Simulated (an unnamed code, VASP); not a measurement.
# Si2Ni in two plane-wave programs, part 2 of 2

Aim: how closely do two programs agree when they are given the same cell, functional and k mesh? The cell is taken from a series of runs on this material, whose earlier steps may have relaxed, scaled, displaced or heated it; both programs get it as it stands.

VASP 6.6.1 and the unnamed code.

So far: The structure; VASP: zone-centre phonons, PBEsol.

## 3. The unnamed code: zone-centre phonons, PBEsol

Level of this step: the unnamed code beside VASP: Kohn-Sham DFT, plane waves, PBEsol (unnamed code).

The unnamed code runs on its PAW soft_1 files.

The same cell, functional, mesh and smearing now go to the unnamed code, which takes its cutoff from its data sets.

The input, input.yaml:

```yaml
crystal:
  lattice:
    - [-0.0119004566, 2.6797462218, 2.7166827045]
    - [2.6797462218, -0.0119004566, 2.7166827045]
    - [2.6678457652, 2.6678457652, 0.0]
  atoms:
    - { symbol: Si, position: [0.251115393, 0.251115393, 0.248884607] }
    - { symbol: Si, position: [0.748884607, 0.748884607, 0.751115393] }
    - { symbol: Ni, position: [0.0, 0.0, 0.0] }
kpoints:
  mp_grid: { grid: [16, 16, 16] }
hamiltonian:
  xc: pbesol
  pseudopotentials: { kind: paw, paw: { folder: soft_1 }, xc_functional: pbe }
scf:
  occupations: { method: methfessel_paxton, width: 0.2 }
output:
  eigenvalues: true
phonons:
  method: dfpt
```

Started as:

```
> dft run input.yaml --threads 4 --pin off --max-ram 10240MiB --backend cpu --events-out ev --progress --plain --runs-dir out
```

Numbers of over 12 decimals in the logs are rounded to 6 here.

The program printed:

```text
zone centre: on kpoints.mp_grid the ground state, and the responses unless they are solved on pairs of k-points, stand on 1098 of the mesh's 4096 k-points, reduced under 2 symmetry operations, with k and −k counted as one. Each operation leaves every solved displacement unchanged or reverses it
Engine: dft, aarch64-unknown-linux-gnu
Pseudopotentials: kind: paw
Pseudopotential: Si, paw, valence charge 4, recommended cutoff 420 eV (normal), soft_1/Si.paw
Pseudopotential: Ni, paw, valence charge 18, recommended cutoff 420 eV (normal), soft_1/Ni.paw
Functional definition: PBEsol
  exchange = pbesol_x
  correlation = pbesol_c
Crystal: 3 atoms, lattice volume = 39.016 Å³
Basis set: ecut = 420 eV, 745 PW (Γ), exchange–correlation on 54×54×54 points (8 copies of the dense FFT grid, shifted against one another)
Bands: 17, of which v1, the nominal top of the filled ones, is band 13 counted from 1 (12 counted from 0)
Symmetry: 8 space group operations
k-points: 1098 of 4096 (irreducible under 2 space group operations, time reversal used)
Non-local potential: Si, projectors of the file, l = 0: 2, l = 1: 2, l = 2: 1
Non-local potential: Ni, projectors of the file, l = 0: 3, l = 1: 2, l = 2: 3, l = 3: 1
PAW form: soft (Blöchl's): semilocal exchange-correlation on the pseudo side does not see the compensation charge
PAW frozen core: Si, regenerated for the run's functional, and the local potential with it (the file was generated under x = pbe(κ = 0.804, μ = 0.219515), c = pbe(β = 0.066725))
PAW frozen core: Ni, regenerated for the run's functional, and the local potential with it (the file was generated under x = pbe(κ = 0.804, μ = 0.219515), c = pbe(β = 0.066725))
PAW one-centre angular grid: Si, 110 points (default); XC on 64 Gauss nodes
PAW one-centre angular grid: Ni, 590 points (default); XC on 64 Gauss nodes
Initial density: superposition of atomic densities (chi_scale 0.1, normalization cell, long waves kept (reshape's long-wave potential 0.00 eV rms))
Initial wavefunctions: pseudopotential atomic-orbital guess
Functional: x = pbesol(κ = 0.804, μ = 0.123457), c = pbesol(β = 0.046)
SCF iter   1: F=—  HF=-7050.183125 eV  |F-HF|=—  |Δ(HF+E_count)|=         —  Δρ=8.41e-2  dr2=3.71e0  ethr=3.10e-3  ⟨swp⟩=5.3  Hψ=94957  notcnv=0
preconditioner: auto → Kerker (q_TF=auto, 2.550 Å⁻¹)  [metal: Δε(μ)=0.006 eV  Ē_g=8.925 eV  σ=0.200 eV  W_gap=0.02  n_scr=14 (ndim 8)  ℏωp=25.2 eV  f_vac=0.000  D(μ)=0.78/eV (n_scr^D=0)]
SCF iter   2: F=—  HF=-7049.673721 eV  |F-HF|=—  |Δ(HF+E_count)|=   5.09e-1  S|Δr|=    0.00e0  Δρ=3.94e-2  dr2=1.08e0  ethr=3.10e-3  ⟨swp⟩=2.1  Hψ=32250  notcnv=0  defer=17
SCF iter   3: F=—  HF=-7049.360191 eV  |F-HF|=—  |Δ(HF+E_count)|=   3.14e-1  S|Δr|=    0.00e0  Δρ=2.37e-2  dr2=2.30e-1  ethr=3.10e-3  ⟨swp⟩=2.8  Hψ=36058  notcnv=0  defer=17
SCF iter   4: F=—  HF=-7049.324899 eV  |F-HF|=—  |Δ(HF+E_count)|=   3.53e-2  S|Δr|=    0.00e0  Δρ=9.59e-3  dr2=2.69e-2  ethr=8.85e-4  ⟨swp⟩=2.0  Hψ=31073  notcnv=0  defer=16
SCF iter   5: F=—  HF=-7049.324580 eV  |F-HF|=—  |Δ(HF+E_count)|=   3.18e-4  S|Δr|=    0.00e0  Δρ=4.52e-3  dr2=7.35e-3  ethr=1.03e-4  ⟨swp⟩=2.1  Hψ=27160  notcnv=0  defer=12
SCF iter   6: F=—  HF=-7049.324209 eV  |F-HF|=—  |Δ(HF+E_count)|=   3.71e-4  S|Δr|=    0.00e0  Δρ=2.21e-3  dr2=1.86e-3  ethr=2.83e-5  ⟨swp⟩=1.0  Hψ=18654  notcnv=0  defer=12
SCF iter   7: F=—  HF=-7049.324049 eV  |F-HF|=—  |Δ(HF+E_count)|=   1.60e-4  S|Δr|=    0.00e0  Δρ=3.02e-4  dr2=4.02e-5  ethr=7.14e-6  ⟨swp⟩=1.0  Hψ=18735  notcnv=0  defer=12
SCF iter   8: F=—  HF=-7049.324053 eV  |F-HF|=—  |Δ(HF+E_count)|=   4.49e-6  S|Δr|=    0.00e0  Δρ=2.67e-5  dr2=3.39e-7  ethr=1.55e-7  ⟨swp⟩=2.4  Hψ=27296  notcnv=0  defer=12
SCF iter   9: F=—  HF=-7049.324070 eV  |F-HF|=—  |Δ(HF+E_count)|=   1.68e-5  S|Δr|=    0.00e0  Δρ=5.33e-6  dr2=9.67e-9  ethr=1.30e-9  ⟨swp⟩=2.0  Hψ=28017  notcnv=0  defer=12
SCF iter  10: F=—  HF=-7049.324070 eV  |F-HF|=—  |Δ(HF+E_count)|=  7.56e-10  S|Δr|=    0.00e0  Δρ=6.65e-7  dr2=7.74e-11  ethr=3.72e-11  ⟨swp⟩=2.2  Hψ=31362  notcnv=0  defer=12
SCF iter  11: F=—  HF=-7049.324070 eV  |F-HF|=—  |Δ(HF+E_count)|=  1.00e-11  S|Δr|=    0.00e0  Δρ=1.59e-7  dr2=1.01e-11  ethr=1.00e-12  ⟨swp⟩=6.2  Hψ=90629  notcnv=0
SCF iter  12: F=-7049.324070 eV  HF=-7049.324070 eV  |F-HF|=9.09e-13  |Δ(HF+E_count)|=  9.09e-13  S|Δr|=    0.00e0  Δρ=3.88e-8  dr2=4.20e-13  ethr=1.00e-12  ⟨swp⟩=5.0  Hψ=76843  notcnv=0
SCF 1 converged in 12 iterations: F = -7049.324070 eV  dr2 = 4.20e-13
  greatest PAW one-centre occupation: 1.000 electrons in one spin orbital (limit 2), on the Ni atom at site 2 (counted from 0), in its partial waves of l = 1
DFPT response loops at Γ: preconditioner auto → Kerker (q_TF=auto, 2.550 Å⁻¹) (partly filled bands, converged f_vac=0.000); β = 1.00, the filter's whole step (`scf.mixing.beta` (0.50) is not read by the response loops under this deck's `scf.mixing.preconditioner`; to damp them name `kerker` or `kerker_dos`, under which they read `scf.mixing.beta`, and type it under 1.00, their step now; both keys bind the ground state too); Broyden in place of MSR1
SCF converged after 12 iterations
Stability not checked: this state was not tested for a lower state beside it, because cold or Methfessel-Paxton smearing, or corrected tetrahedra, fill the levels in a way that the test cannot read (fill_not_monotonic; see scf.lower_state_search)
Free energy (F): -7049.324070 eV
Harris-Foulkes:  -7049.324070 eV  (|F-HF|=9.09e-13)
Internal energy: -7049.323971 eV  (E = F + TS)
E sigma→0 (E₀):  -7049.324045 eV
Entropy (-TS):   -0.000099 eV (-0.033 meV/atom)
Fermi energy:    13.332011 eV
--- Per-component energies (eV) ---
  E_band       = -343.365660
  E_kinetic    = 430.296894
  E_local      = -4190.381359  (includes V_loc(G=0)·N_el)
  E_nonlocal   = -75.417643
  E_hartree    = 2167.003926
  E_xc         = -228.657843
  E_vxc        = -247.244142  (∫ρ·V_xc dr)
  E_paw        = -2614.191998  (= ΣΔE_a)
  E_vpaw       = -594.628249  (= ΣTr[D̂ρ^β])
  E_aug_tail   = 0.000944  (compensation charges beyond the density's cutoff)
  E_ewald      = -2538.237303
  E_core_change = 0.260411  (= ΣΔE_core)
  E_smearing   = -0.000099  (= −TS)
  E_closure    = -0.000000  (closes the sum)
  Σ components = -7049.324070   (vs F -7049.324070, Δ=0.00e0)
--- Band table (eV; the first three rows and the last of 1098) ---
  k-point 0: bands = [... 9 lower, 9.7586, 13.1302, 14.9644, 15.0533, 15.1812, 15.4301, 15.4931, 15.6660]
  k-point 1: bands = [... 9 lower, 9.7464, 13.0742, 14.2574, 14.6134, 14.7409, 15.8662, 15.9208, 16.5216]
  k-point 2: bands = [... 9 lower, 9.7152, 12.5103, 13.9120, 14.1174, 14.2179, 16.2639, 16.2929, 17.3545]
  k-point 1097: bands = [... 9 lower, 9.6229, 9.6381, 9.7710, 10.1589, 12.9998, 14.7016, 21.0463, 21.7378]
--- Phonons (Γ-DFPT): 4 representative perturbations + reference, on 1098 of 4096 k-points (Σ response iterations 17) ---
  k mesh reduced under 2 symmetry operations, with k and −k counted as one. Each operation leaves every solved displacement unchanged or reverses it
  ASR residual: 1.719e-5 → 0.000e0 eV/Å²; symmetrization residual: 1.368e-6 eV/Å²
  ASR residual per site (eV/Å²): 6.55e-6 6.55e-6 1.72e-5
  Γ frequencies (cm⁻¹): 0.00 0.00 0.00 308.30 313.96 315.60 321.92 333.84 340.13
  non-analytic LO–TO correction: not included (Born effective charges unavailable; polar crystals: no LO–TO splitting at Γ)
```

Elapsed: 89 s, on 4 threads of Arm Neoverse V2, shared host; peak memory 2.3 GiB.

## 4. Differences

Known differences besides the potentials themselves: the data sets hold 26 valence electrons in the unnamed code (on its PAW soft_1 files) and 18 in VASP; the cutoff is 420 eV in the unnamed code and 600 eV in VASP; the unnamed code makes its cores anew for this functional, VASP keeps those of its PBE data sets. Total energies have different zeros and are not compared.

Both answers:

| quantity | unnamed code | VASP | difference |
| --- | --- | --- | --- |
| optical mode 1 (cm⁻¹) | 308.3 | 308.7 | -0.13 % |
| optical mode 2 (cm⁻¹) | 314.0 | 314.6 | -0.21 % |
| optical mode 3 (cm⁻¹) | 315.6 | 316.2 | -0.19 % |
| optical mode 4 (cm⁻¹) | 321.9 | 320.9 | +0.31 % |
| optical mode 5 (cm⁻¹) | 333.8 | 333.3 | +0.16 % |
| optical mode 6 (cm⁻¹) | 340.1 | 339.0 | +0.35 % |

Modes are paired by rising frequency, not by their patterns, so a pair may set unlike modes beside each other; they are those without the splitting of longitudinal modes.

## 5. Outcome

| Property | Result |
| --- | --- |
| r.m.s. difference of the optical zone-centre modes, each program's sorted by frequency (zone-centre phonons, PBEsol) | 0.77 cm⁻¹ |

In words: The r.m.s. difference of the optical zone-centre modes, each program's sorted by frequency is 0.77 cm⁻¹ (zone-centre phonons, PBEsol). The data sets hold unlike numbers of valence electrons (26 in the unnamed code and 18 in VASP), so part of the differences may come from the potentials. How closely two codes agree says nothing of how well the functional describes the real material.

[Lines on the potential files, build, host, timing and source positions are cut from VASP's logs without a mark.]

[Logs are printed without paths, hosts, clocks, repeated set-up lines and the standing remarks that a program may print on its own settings, such as how far it seeks lower states.]

[Hosts, paths, dates, database ids (printed as entryN), source tags and the programs' standing remarks are cut or masked in the printed files.]

[VASP runs that did not converge can be left out without a line of their own.]
